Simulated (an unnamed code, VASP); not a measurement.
**CuO (Tenorite) in two plane-wave programs**

One calculation is typed for both programs; each brings its own data sets and cutoff. How far apart do they land?

Main program and level: unnamed code; plane waves, with VASP 6.6.1 beside it; band structure at LDA, band structure at PBEsol and band structure at r2SCAN.

## (1) Set-up

Symmetry: C2/c, No. 15, monoclinic system. The conventional cell has a = 4.684 Å, b = 3.423 Å, c = 5.129 Å, α = 90.00°, β = 99.54°, γ = 90.00°. Nearest to Cu lie 4 O at 1.95 to 1.96 Å. Nearest to O lie 4 Cu at 1.95 to 1.96 Å. Farther neighbours and most contacts between anions are not listed.

## (2) the unnamed code: band structure, LDA

The unnamed code runs on its default PAW (the set named soft_2) files.

The same path points are solved in both programs, so levels can be compared one by one.

input.yaml

```yaml
crystal:
  lattice:
    - [2.34185, -1.7113, 0.0]
    - [2.34185, 1.7113, 0.0]
    - [-0.8500274268, 0.0, 5.0578693947]
  atoms:
    - { symbol: Cu, position: [0.0, 0.5, 0.0] }
    - { symbol: Cu, position: [0.5, 0.0, 0.5] }
    - { symbol: O, position: [0.5816, 0.4184, 0.25] }
    - { symbol: O, position: [0.4184, 0.5816, 0.75] }
hamiltonian:
  xc: lda
  pseudopotentials: { kind: paw }
kpoints:
  mp_grid: { grid: [5, 5, 3] }
  band_path:
    path:
      - [0.0, 0.0, 0.0]
      - [-0.16667, -0.16667, 0.0]
      - [-0.33333, -0.33333, 0.0]
      - [-0.5, -0.5, 0.0]
      - [-0.50826, -0.50826, 0.10917]
      - [-0.51818, -0.51818, 0.24017]
      - [-0.52478, -0.52478, 0.32751]
      - [-0.51487, -0.51487, 0.39651]
      - [-0.50661, -0.50661, 0.454]
      - [-0.5089, -0.4911, 0.5]
      - [-0.5534, -0.4466, 0.5]
      - [-0.60681, -0.39319, 0.5]
      - [-0.34206, 0.34206, 0.5]
      - [-0.19546, 0.19546, 0.5]
      - [-0.0733, 0.0733, 0.5]
      - [-0.06336, -0.06336, 0.523]
      - [-0.22177, -0.22177, 0.5805]
      - [-0.41185, -0.41185, 0.64949]
      - [-0.51503, -0.48497, 0.0]
      - [-0.56012, -0.43988, 0.0]
      - [-0.5977, -0.4023, 0.0]
      - [-0.30981, 0.30981, 0.0]
      - [-0.18073, 0.18073, 0.0]
      - [-0.02582, 0.02582, 0.0]
      - [-0.1, 0.0, 0.0]
      - [-0.3, 0.0, 0.0]
      - [-0.46667, 0.0, 0.0]
      - [-0.36667, 0.0, 0.36667]
      - [-0.2, 0.0, 0.2]
      - [0.0, 0.0, 0.0]
    npoints: 1
scf:
  occupations: { method: gaussian, width: 0.02 }
  n_extra_bands: 8
output:
  forces: true
  stress: true
  eigenvalues: true
  write_density: true
  write_potential: true
  elf: true
  volumetric_format: npy
```

On the command line:

```console
$ dft run input.yaml --threads 2 --pin off --max-ram 4608MiB --backend cpu --events-out ev --progress --plain --runs-dir out
```

Numbers of over 12 decimals in the logs are rounded to 6 here.

The program printed:

```text
scf.n_extra_bands = 8 over 25 filled bands (N_el = 50.0): the run solves 33 bands
Engine: dft, x86_64-unknown-linux-gnu
Pseudopotentials: kind: paw
Pseudopotential: Cu, paw, valence charge 19, recommended cutoff 420 eV (normal), Cu.paw
Pseudopotential: O, paw, valence charge 6, recommended cutoff 420 eV (normal), O.paw
Functional definition: SPW92
  exchange = slater_x
  correlation = pw_c
Crystal: 4 atoms, lattice volume = 40.540 Å³
Basis set: ecut = 420 eV, 787 PW (Γ)
Bands: 33, of which v1, the nominal top of the filled ones, is band 25 counted from 1 (24 counted from 0)
Symmetry: 4 space group operations
Space group: C2/c (ITA 15), of the structure as read, at distance tolerance 3.4e-5 Å
k-points: 24 of 75
Non-local potential: Cu, projectors of the file, l = 0: 3, l = 1: 2, l = 2: 3, l = 3: 1
Non-local potential: O, projectors of the file, l = 0: 2, l = 1: 2, l = 2: 1
PAW form: soft (Blöchl's): semilocal exchange-correlation on the pseudo side does not see the compensation charge
PAW frozen core: Cu, regenerated for the run's functional, and the local potential with it (the file was generated under x = pbe(κ = 0.804, μ = 0.219515), c = pbe(β = 0.066725))
PAW frozen core: O, regenerated for the run's functional, and the local potential with it (the file was generated under x = pbe(κ = 0.804, μ = 0.219515), c = pbe(β = 0.066725))
PAW one-centre angular grid: Cu, 590 points (default); XC on 64 Gauss nodes
PAW one-centre angular grid: O, 110 points (default); XC on 64 Gauss nodes
Initial density: superposition of atomic densities (neutral atoms: chi_scale 0, normalization atom), corrected by the library's trained network
Initial wavefunctions: pseudopotential atomic-orbital guess
Functional: x = slater, c = lda
SCF iter   1: F=—  HF=-14219.170964 eV  |F-HF|=—  |Δ(HF+E_count)|=         —  Δρ=2.33e-2  dr2=1.43e-1  ethr=1.77e-3  ⟨swp⟩=5.3  Hψ=2902  notcnv=0
preconditioner: auto → Resta (q_TF=auto, 2.825 Å⁻¹)  ε∞=7.0  [insulator: Δε(μ)=0.055 eV  Ē_g=13.900 eV  σ=0.020 eV  W_gap=0.51  n_scr=20 (ndim 8)  ℏωp=34.0 eV  f_vac=0.000  D(μ)=5.74/eV (n_scr^D=92)  ε∞_Penn≈7.0]
SCF iter   2: F=—  HF=-14219.131668 eV  |F-HF|=—  |Δ(HF+E_count)|=   3.93e-2  Δρ=8.90e-3  dr2=3.14e-2  ethr=2.86e-4  ⟨swp⟩=2.1  Hψ=1340  notcnv=0  defer=67
preconditioner: auto → Kerker (q_TF=auto, 2.825 Å⁻¹)  [metal: Δε(μ)=0.018 eV  Ē_g=13.941 eV  σ=0.020 eV  W_gap=0.44  n_scr=20 (ndim 8)  ℏωp=34.0 eV  f_vac=0.000  D(μ)=5.13/eV (n_scr^D=76)]
SCF iter   3: F=—  HF=-14219.125052 eV  |F-HF|=—  |Δ(HF+E_count)|=   6.62e-3  Δρ=3.68e-3  dr2=4.91e-3  ethr=6.27e-5  ⟨swp⟩=2.3  Hψ=1074  notcnv=0  defer=67
SCF iter   4: F=—  HF=-14219.123700 eV  |F-HF|=—  |Δ(HF+E_count)|=   1.35e-3  Δρ=1.00e-3  dr2=2.85e-4  ethr=9.83e-6  ⟨swp⟩=2.0  Hψ=1187  notcnv=0  defer=67
SCF iter   5: F=—  HF=-14219.123621 eV  |F-HF|=—  |Δ(HF+E_count)|=   7.93e-5  Δρ=2.17e-4  dr2=2.21e-5  ethr=5.71e-7  ⟨swp⟩=1.6  Hψ=979  notcnv=0  defer=67
SCF iter   6: F=—  HF=-14219.123614 eV  |F-HF|=—  |Δ(HF+E_count)|=   6.76e-6  Δρ=5.71e-5  dr2=8.96e-7  ethr=4.42e-8  ⟨swp⟩=2.5  Hψ=1072  notcnv=0  defer=67
SCF iter   7: F=—  HF=-14219.123614 eV  |F-HF|=—  |Δ(HF+E_count)|=   1.12e-7  Δρ=2.73e-5  dr2=3.01e-7  ethr=2.00e-10  ⟨swp⟩=11.9  Hψ=5798  notcnv=0
SCF iter   8: F=-14219.123614 eV  HF=-14219.123614 eV  |F-HF|=2.98e-8  |Δ(HF+E_count)|=   6.41e-8  Δρ=7.28e-6  dr2=1.93e-8  ethr=2.00e-10  ⟨swp⟩=5.3  Hψ=4575  notcnv=0
SCF 1 converged in 8 iterations: F = -14219.123614 eV  dr2 = 1.93e-8
  greatest PAW one-centre occupation: 1.000 electrons in one spin orbital (limit 2), on the Cu atom at site 1 (counted from 0), in its partial waves of l = 0
NSCF: frozen V_eff on 30 k-points
SCF converged after 8 iterations
Free energy (F): -14219.123614 eV
Harris-Foulkes:  -14219.123614 eV  (|F-HF|=2.98e-8)
Internal energy: -14219.122512 eV  (E = F + TS)
E sigma→0 (E₀):  -14219.123063 eV
Entropy (-TS):   -0.001102 eV (-0.276 meV/atom)
Fermi energy:    11.748638 eV
--- Per-component energies (eV) ---
  E_band       = -868.163125
  E_kinetic    = 940.794126
  E_local      = -9664.280401  (includes V_loc(G=0)·N_el)
  E_nonlocal   = 889.977198
  E_hartree    = 4175.026606
  E_xc         = -320.107192
  E_vxc        = -413.517510  (∫ρ·V_xc dr)
  E_paw        = -3477.303590  (= ΣΔE_a)
  E_vpaw       = -971.207423  (= ΣTr[D̂ρ^β])
  E_aug_tail   = 0.005511  (compensation charges beyond the density's cutoff)
  E_ewald      = -6764.327933
  E_core_change = 1.093163  (= ΣΔE_core)
  E_smearing   = -0.001102  (= −TS)
  E_closure    = 0.000000  (closes the sum)
  Σ components = -14219.123614   (vs F -14219.123614, Δ=0.00e0)
--- Forces (eV/Å), atoms counted from 1 ---
  atom   1  Cu    -0.00000000     0.00000000     0.00000000
  atom   2  Cu     0.00000000     0.00000000     0.00000000
  atom   3  O      0.00000000     0.46235340     0.00000000
  atom   4  O      0.00000000    -0.46235340    -0.00000000
  max |Σ_I F_I| component: 1.26e-29 eV/Å
--- Stress (GPa, compression-positive) ---
      -10.883184      -0.000000      -0.049886
       -0.000000      -5.953384      -0.000000
       -0.049897      -0.000000     -11.966165
  P = ⅓ Tr σ = -9.6009 GPa (-96.009 kbar)
--- Band table (eV; the first three rows and the last of 24) ---
  k-point 0: bands = [... 21 lower, 9.5728, 9.6313, 10.1400, 12.0004, 12.7240, 13.4792, 17.7047, 19.8073, ... 4 higher]
  k-point 1: bands = [... 21 lower, 9.7735, 10.0505, 10.1824, 11.9115, 12.3243, 14.7173, 16.5459, 21.7031, ... 4 higher]
  k-point 2: bands = [... 21 lower, 9.8580, 9.8859, 10.1343, 11.7182, 12.4508, 14.7956, 18.8801, 19.2087, ... 4 higher]
  k-point 23: bands = [... 21 lower, 9.9761, 10.3810, 10.4551, 10.9649, 12.0391, 16.7838, 17.9418, 20.0556, ... 4 higher]
```

Run time: 1.1 s. Hardware: 2 threads of AMD EPYC 9R14 (Zen 4), shared host; peak memory 0.38 GiB; 2 s of CPU time.

## (3) VASP: band structure, LDA

The same cell, functional (in two slightly different forms), mesh and smearing now go to VASP, with its own data sets and cutoff.

Lines of VASP's logs that name or quote its potential files are left out.

INCAR

```
SYSTEM = CuO
PREC = Accurate
ENCUT = 520
EDIFF = 1E-06
NELM = 100
ISMEAR = 0
SIGMA = 0.02
LREAL = .FALSE.
ALGO = Normal
GGA = CA
NBANDS = 31
LORBIT = 11
LWAVE = .FALSE.
LCHARG = .FALSE.
KPAR = 8
```

POSCAR

```
CuO
1.0
    2.3418500000     -1.7113000000      0.0000000000
    2.3418500000      1.7113000000      0.0000000000
   -0.8500274268      0.0000000000      5.0578693947
Cu O
2 2
Direct
    0.0000000000      0.5000000000      0.0000000000
    0.5000000000      0.0000000000      0.5000000000
    0.5816000000      0.4184000000      0.2500000000
    0.4184000000      0.5816000000      0.7500000000
```

KPOINTS

```
Automatic mesh
0
Gamma
5 5 3
0 0 0
```

KPOINTS_OPT

```
Line mode
16
Line-mode
Reciprocal
  0.00000000   0.00000000   0.00000000 GAMMA
 -0.50000000  -0.50000000   0.00000000 Y

 -0.50000000  -0.50000000   0.00000000 Y
 -0.52478477  -0.52478477   0.32750988 F

 -0.52478477  -0.52478477   0.32750988 F
 -0.50000000  -0.50000000   0.50000000 L

 -0.50000000  -0.50000000   0.50000000 L
 -0.63350759  -0.36649241   0.50000000 I

 -0.36649241   0.36649241   0.50000000 I1
  0.00000000   0.00000000   0.50000000 Z

  0.00000000   0.00000000   0.50000000 Z
 -0.47521523  -0.47521523   0.67249012 F1

 -0.50000000  -0.50000000   0.00000000 Y
 -0.61273163  -0.38726837   0.00000000 X1

 -0.38726837   0.38726837   0.00000000 X
  0.00000000   0.00000000   0.00000000 GAMMA

  0.00000000   0.00000000   0.00000000 GAMMA
 -0.50000000   0.00000000   0.00000000 N

 -0.50000000   0.00000000   0.50000000 M
  0.00000000   0.00000000   0.00000000 GAMMA
```

The projector-augmented-wave data sets are Cu and O (PBE family, release 64).

On the command line:

```console
$ mpirun -np 8 vasp_std
```

The program printed:

```text
[banner, memory and clock lines left out]
running    8 mpi-ranks, on    1 nodes
 distrk:  each k-point on    1 cores,    8 groups
 distr:  one band on    1 cores,    1 groups

 POSCAR found type information on POSCAR CuO
 POSCAR found :  2 types and       4 ions
|                                                                             |
|           W    W    AA    RRRRR   N    N  II  N    N   GGGG   !!!           |
|           W    W   A  A   R    R  NN   N  II  NN   N  G    G  !!!           |
|           W    W  A    A  R    R  N N  N  II  N N  N  G       !!!           |
|           W WW W  AAAAAA  RRRRR   N  N N  II  N  N N  G  GGG   !            |
|           WW  WW  A    A  R   R   N   NN  II  N   NN  G    G                |
|           W    W  A    A  R    R  N    N  II  N    N   GGGG   !!!           |
|                                                                             |
|     For optimal performance we recommend to set                             |
|       NCORE = 2 up to number-of-cores-per-socket                            |
|     NCORE specifies how many cores store one orbital (NPAR=cpu/NCORE).      |
|     This setting can greatly improve the performance of VASP for DFT.       |
|     The default, NCORE=1 might be grossly inefficient on modern             |
|     multi-core architectures or massively parallel machines. Do your        |
|     Unfortunately you need to use the default for GW and RPA                |
|     calculations (for HF NCORE is supported but not extensively tested      |
|     yet).                                                                   |
|                                                                             |

|                                                                             |
|               ----> ADVICE to this user running VASP <----                  |
|                                                                             |
|     You enforced a specific xc type in the INCAR file but a different       |
|     [... a line on the potential file left out ...]
|     I HOPE YOU KNOW WHAT YOU ARE DOING!                                     |
|                                                                             |

 LDA part: xc-table for (Slater(with rela. corr.)+CA(PZ))
 , standard interpolation
 POSCAR, INCAR and KPOINTS ok, starting setup
 FFT: planning ... GRIDC
 FFT: planning ... GRID_SOFT
 FFT: planning ... GRID
 WAVECAR not read
 entering main loop
       N       E                     dE             d eps       ncg     rms          rms(c)
DAV:   1     0.281793480471E+03    0.28179E+03   -0.15864E+04  1716   0.176E+03
DAV:   2     0.554595173717E+01   -0.27625E+03   -0.24782E+03  1502   0.358E+02
DAV:   3    -0.284250139119E+02   -0.33971E+02   -0.31411E+02  1761   0.124E+02
DAV:   4    -0.293491620270E+02   -0.92415E+00   -0.92056E+00  1738   0.234E+01
DAV:   5    -0.293646214731E+02   -0.15459E-01   -0.15459E-01  1799   0.285E+00    0.177E+01
DAV:   6    -0.273116404337E+02    0.20530E+01   -0.24118E+01  2018   0.129E+02    0.141E+01
DAV:   7    -0.232623221702E+02    0.40493E+01   -0.76418E+00  1855   0.953E+01    0.237E+00
DAV:   8    -0.232734004638E+02   -0.11078E-01   -0.91582E-01  1796   0.609E+00    0.136E+00
DAV:   9    -0.232368202971E+02    0.36580E-01   -0.29759E-02  2257   0.323E+00    0.297E-01
DAV:  10    -0.232362333759E+02    0.58692E-03   -0.50628E-03  1774   0.595E-01    0.223E-01
DAV:  11    -0.232357055062E+02    0.52787E-03   -0.21105E-03  1971   0.362E-01    0.391E-02
DAV:  12    -0.232356891759E+02    0.16330E-04   -0.17552E-04  1848   0.123E-01    0.214E-02
DAV:  13    -0.232356856349E+02    0.35411E-05   -0.12815E-05  2165   0.539E-02    0.488E-03
DAV:  14    -0.232356853496E+02    0.28528E-06   -0.93204E-07  1060   0.114E-02
   1 F= -.23235685E+02 E0= -.23235144E+02  d E =-.108271E-02
 Start KPOINTS_OPT (optional k-point list driver)
k-point batch [1-24\160]
       N       E                     dE             ncg
DAV:   1     0.732460989295E+04   -0.17577E+05     1715
DAV:   2     0.961903663696E+03   -0.63627E+04     1530
DAV:   3     0.129228087745E+03   -0.83268E+03     1761
DAV:   4     0.106192837775E+03   -0.23035E+02     1694
DAV:   5     0.105847498755E+03   -0.34534E+00     1801
DAV:   6     0.105837127219E+03   -0.10372E-01     1746
DAV:   7     0.105836742567E+03   -0.38465E-03     1828
DAV:   8     0.105836724069E+03   -0.18498E-04     1569
DAV:   9     0.105836723359E+03   -0.71005E-06     1248
[...]
k-point batch [145-160\160]
       N       E                     dE             ncg
DAV:   1     0.134374667994E+05   -0.52424E+04     1194
DAV:   2     0.923363483129E+04   -0.42038E+04     1013
DAV:   3     0.869517050075E+04   -0.53846E+03     1146
DAV:   4     0.868050392099E+04   -0.14667E+02     1139
DAV:   5     0.868027189896E+04   -0.23202E+00     1157
DAV:   6     0.868026534565E+04   -0.65533E-02     1187
DAV:   7     0.868026507485E+04   -0.27080E-03     1208
DAV:   8     0.868026506246E+04   -0.12389E-04     1080
DAV:   9     0.868026506204E+04   -0.42063E-06      788
```

From OUTCAR (step 3):

```text
ion  position               nearest neighbor table
   1  0.000  0.500  0.000-   3 1.95   4 1.95   4 1.96   3 1.96
   2  0.500  0.000  0.500-   4 1.95   3 1.95   4 1.96   3 1.96
   3  0.582  0.418  0.250-   2 1.95   1 1.95   2 1.96   1 1.96
   4  0.418  0.582  0.750-   1 1.95   2 1.95   2 1.96   1 1.96

  LATTYP: Found a base centered monoclinic cell.
 ALAT       =     4.6837000000
 B/A-ratio  =     0.7307470589
 C/A-ratio  =     1.0950317057
 COS(beta)  =    -0.1657361228

 Subroutine GETGRP returns: Found  4 space group operations
 (whereof  2 operations were pure point group operations)

The static configuration has the point symmetry S_2 .
 The point group associated with its full space group is C_2h.

 Found     24 irreducible k-points:

   k-points           NKPTS =     24   k-points in BZ     NKDIM =     24   number of bands    NBANDS=     31

   dimension x,y,z NGX =    24 NGY =   24 NGZ =   40
   dimension x,y,z NGXF=    48 NGYF=   48 NGZF=   80

   ENCUT  =  520.0 eV  38.22 Ry    6.18 a.u.   5.39  5.39  9.54*2*pi/ulx,y,z

   NELECT =      34.0000    total number of electrons

 k-points in reciprocal lattice and weights: Automatic mesh
   0.00000000  0.00000000  0.00000000       0.013
   0.20000000 -0.00000000  0.00000000       0.053
   0.40000000 -0.00000000  0.00000000       0.053
   0.20000000  0.20000000  0.00000000       0.027
   0.40000000  0.20000000  0.00000000       0.053
  -0.40000000  0.20000000 -0.00000000       0.053
  -0.20000000  0.20000000  0.00000000       0.027
   0.40000000  0.40000000  0.00000000       0.027
  -0.40000000  0.40000000  0.00000000       0.027
[...]
-0.20000000 -0.40000000  0.33333333       0.053
  -0.20000000 -0.20000000  0.33333333       0.027

 average (electrostatic) potential at core
       1 -65.3352       2 -65.3352       3 -70.3311       4 -70.3311

 E-fermi :   5.2301

 k-point     1 :       0.0000    0.0000    0.0000
  band No.  band energies     occupation
    ...
     12       2.6488      2.00000
     13       2.8722      2.00000
     14       3.0472      2.00000
     15       3.1051      2.00000
     16       3.6189      2.00000
     17       5.4913      0.00000
     18       6.2051      0.00000
     19       7.0102      0.00000
     20      11.2382      0.00000
     21      13.3437      0.00000
    ...

 k-point     2 :       0.2000   -0.0000    0.0000
  band No.  band energies     occupation
    ...
     13       3.0467      2.00000
     14       3.3444      2.00000
     15       3.3711      2.00000
     16       3.6149      2.00000
     17       5.2020      1.95261
     18       5.9319      0.00000
     19       8.3345      0.00000
     20      12.4125      0.00000
     21      12.7414      0.00000
     22      16.0147      0.00000
    ...

 k-point     3 :       0.4000   -0.0000    0.0000
  band No.  band energies     occupation
    ...
     13       3.2042      2.00000
     14       3.6397      2.00000
     15       3.6677      2.00000
     16       3.8049      2.00000
     17       5.2324      0.86897
     18       5.5989      0.00000
     19      10.1800      0.00000
     20      10.9005      0.00000
     21      13.0596      0.00000
     22      15.2862      0.00000
    ...

  Total       -2.4340875     -1.3539854     -2.6821302      0.0000000      0.0000000     -0.0375771
  in kB      -96.1975320    -53.5108344   -106.0004243      0.0000000      0.0000000     -1.4850856
  external PRESSURE =     -85.2362636 kB  Pullay stress =       0.0000000 kB

  energy-cutoff  :      520.00
  volume of cell :       40.54
      direct lattice vectors                 reciprocal lattice vectors
     2.341850000 -1.711300000  0.000000000     0.213506416 -0.292175539  0.035881968
     2.341850000  1.711300000  0.000000000     0.213506416  0.292175539  0.035881968
    -0.850027427  0.000000000  5.057869395     0.000000000  0.000000000  0.197711709

 POSITION                                       TOTAL-FORCE (eV/Angst)
 -----------------------------------------------------------------------------------
      1.17092      0.85565      0.00000         0.000000      0.000000      0.000000
      0.74591     -0.85565      2.52893         0.000000      0.000000      0.000000
      2.12934     -0.27928      1.26447        -0.000000      0.410170      0.000000
      1.70433      0.27928      3.79340        -0.000000     -0.410170     -0.000000
 -----------------------------------------------------------------------------------
    total drift:                                0.000000      0.000000     -0.000000

  FREE ENERGIE OF THE ION-ELECTRON SYSTEM (eV)
  ---------------------------------------------------
  free  energy   TOTEN  =       -23.2356853496 eV

  energy  without entropy=      -23.2346026351  energy(sigma->0) =      -23.23514399

 total charge
# of ion       s       p       d       tot
------------------------------------------
    1        0.391   0.398   9.148   9.937
    2        0.391   0.398   9.148   9.937
    3        1.563   3.354   0.000   4.917
    4        1.563   3.354   0.000   4.917
--------------------------------------------------
tot          3.907   7.505  18.296  29.709

[... 3 further parts left out ...]
```

This run has no spin polarisation, although Cu can carry a moment. At this level the cell is under a tension of 8.5 GPa, so at these settings it is away from equilibrium. Oxides and halides of Cu are often magnetic insulators, and a metal at this level, without U or exact exchange, may be an artefact.

## (4) Side by side

Known differences besides the PAW data sets themselves: the two LDA forms differ slightly; the data sets hold 50 valence electrons in the unnamed code (default PAW (the set named soft_2) files) and 34 in VASP; the cutoff is 420 eV in the unnamed code and 520 eV in VASP; the unnamed code makes its cores anew for this functional, VASP keeps those of its PBE data sets. Total energies have different zeros and are not compared.

Both answers:

```
      quantity  unnamed  VASP  difference
pressure (GPa)   -9.60  -8.52       -1.08
```

Forces (eV/Å; atoms numbered as in POSCAR):

```
atom       unnamed x, y, z          VASP x, y, z
 Cu1   0.000, 0.000, 0.000   0.000, 0.000, 0.000
 Cu2   0.000, 0.000, 0.000   0.000, 0.000, 0.000
  O3   0.000, 0.462, 0.000   0.000, 0.410, 0.000
  O4  0.000, -0.462, 0.000  0.000, -0.410, 0.000
```

The forces differ by 21 meV/Å r.m.s., which is 12.7 % of the r.m.s. force of 0.17 eV/Å (both taken over all components). Levels from 3 eV below to 2 eV above the Fermi level differ by 8 meV r.m.s. and 50 meV at most; each VASP level is matched to the nearest of the unnamed code, which flatters the figure a little. The unnamed code's pressure holds a Pulay correction of 0.94 GPa; VASP's holds none.

[end of part 1 of 2]

[Lines on the potential files, build, host, timing and source positions are cut from VASP's logs without a mark.]

[Logs are printed without paths, hosts, clocks, repeated set-up lines and the standing remarks that a program may print on its own settings, such as how far it seeks lower states.]

[Hosts, paths, dates, database ids (printed as entryN), source tags and the programs' standing remarks are cut or masked in the printed files.]
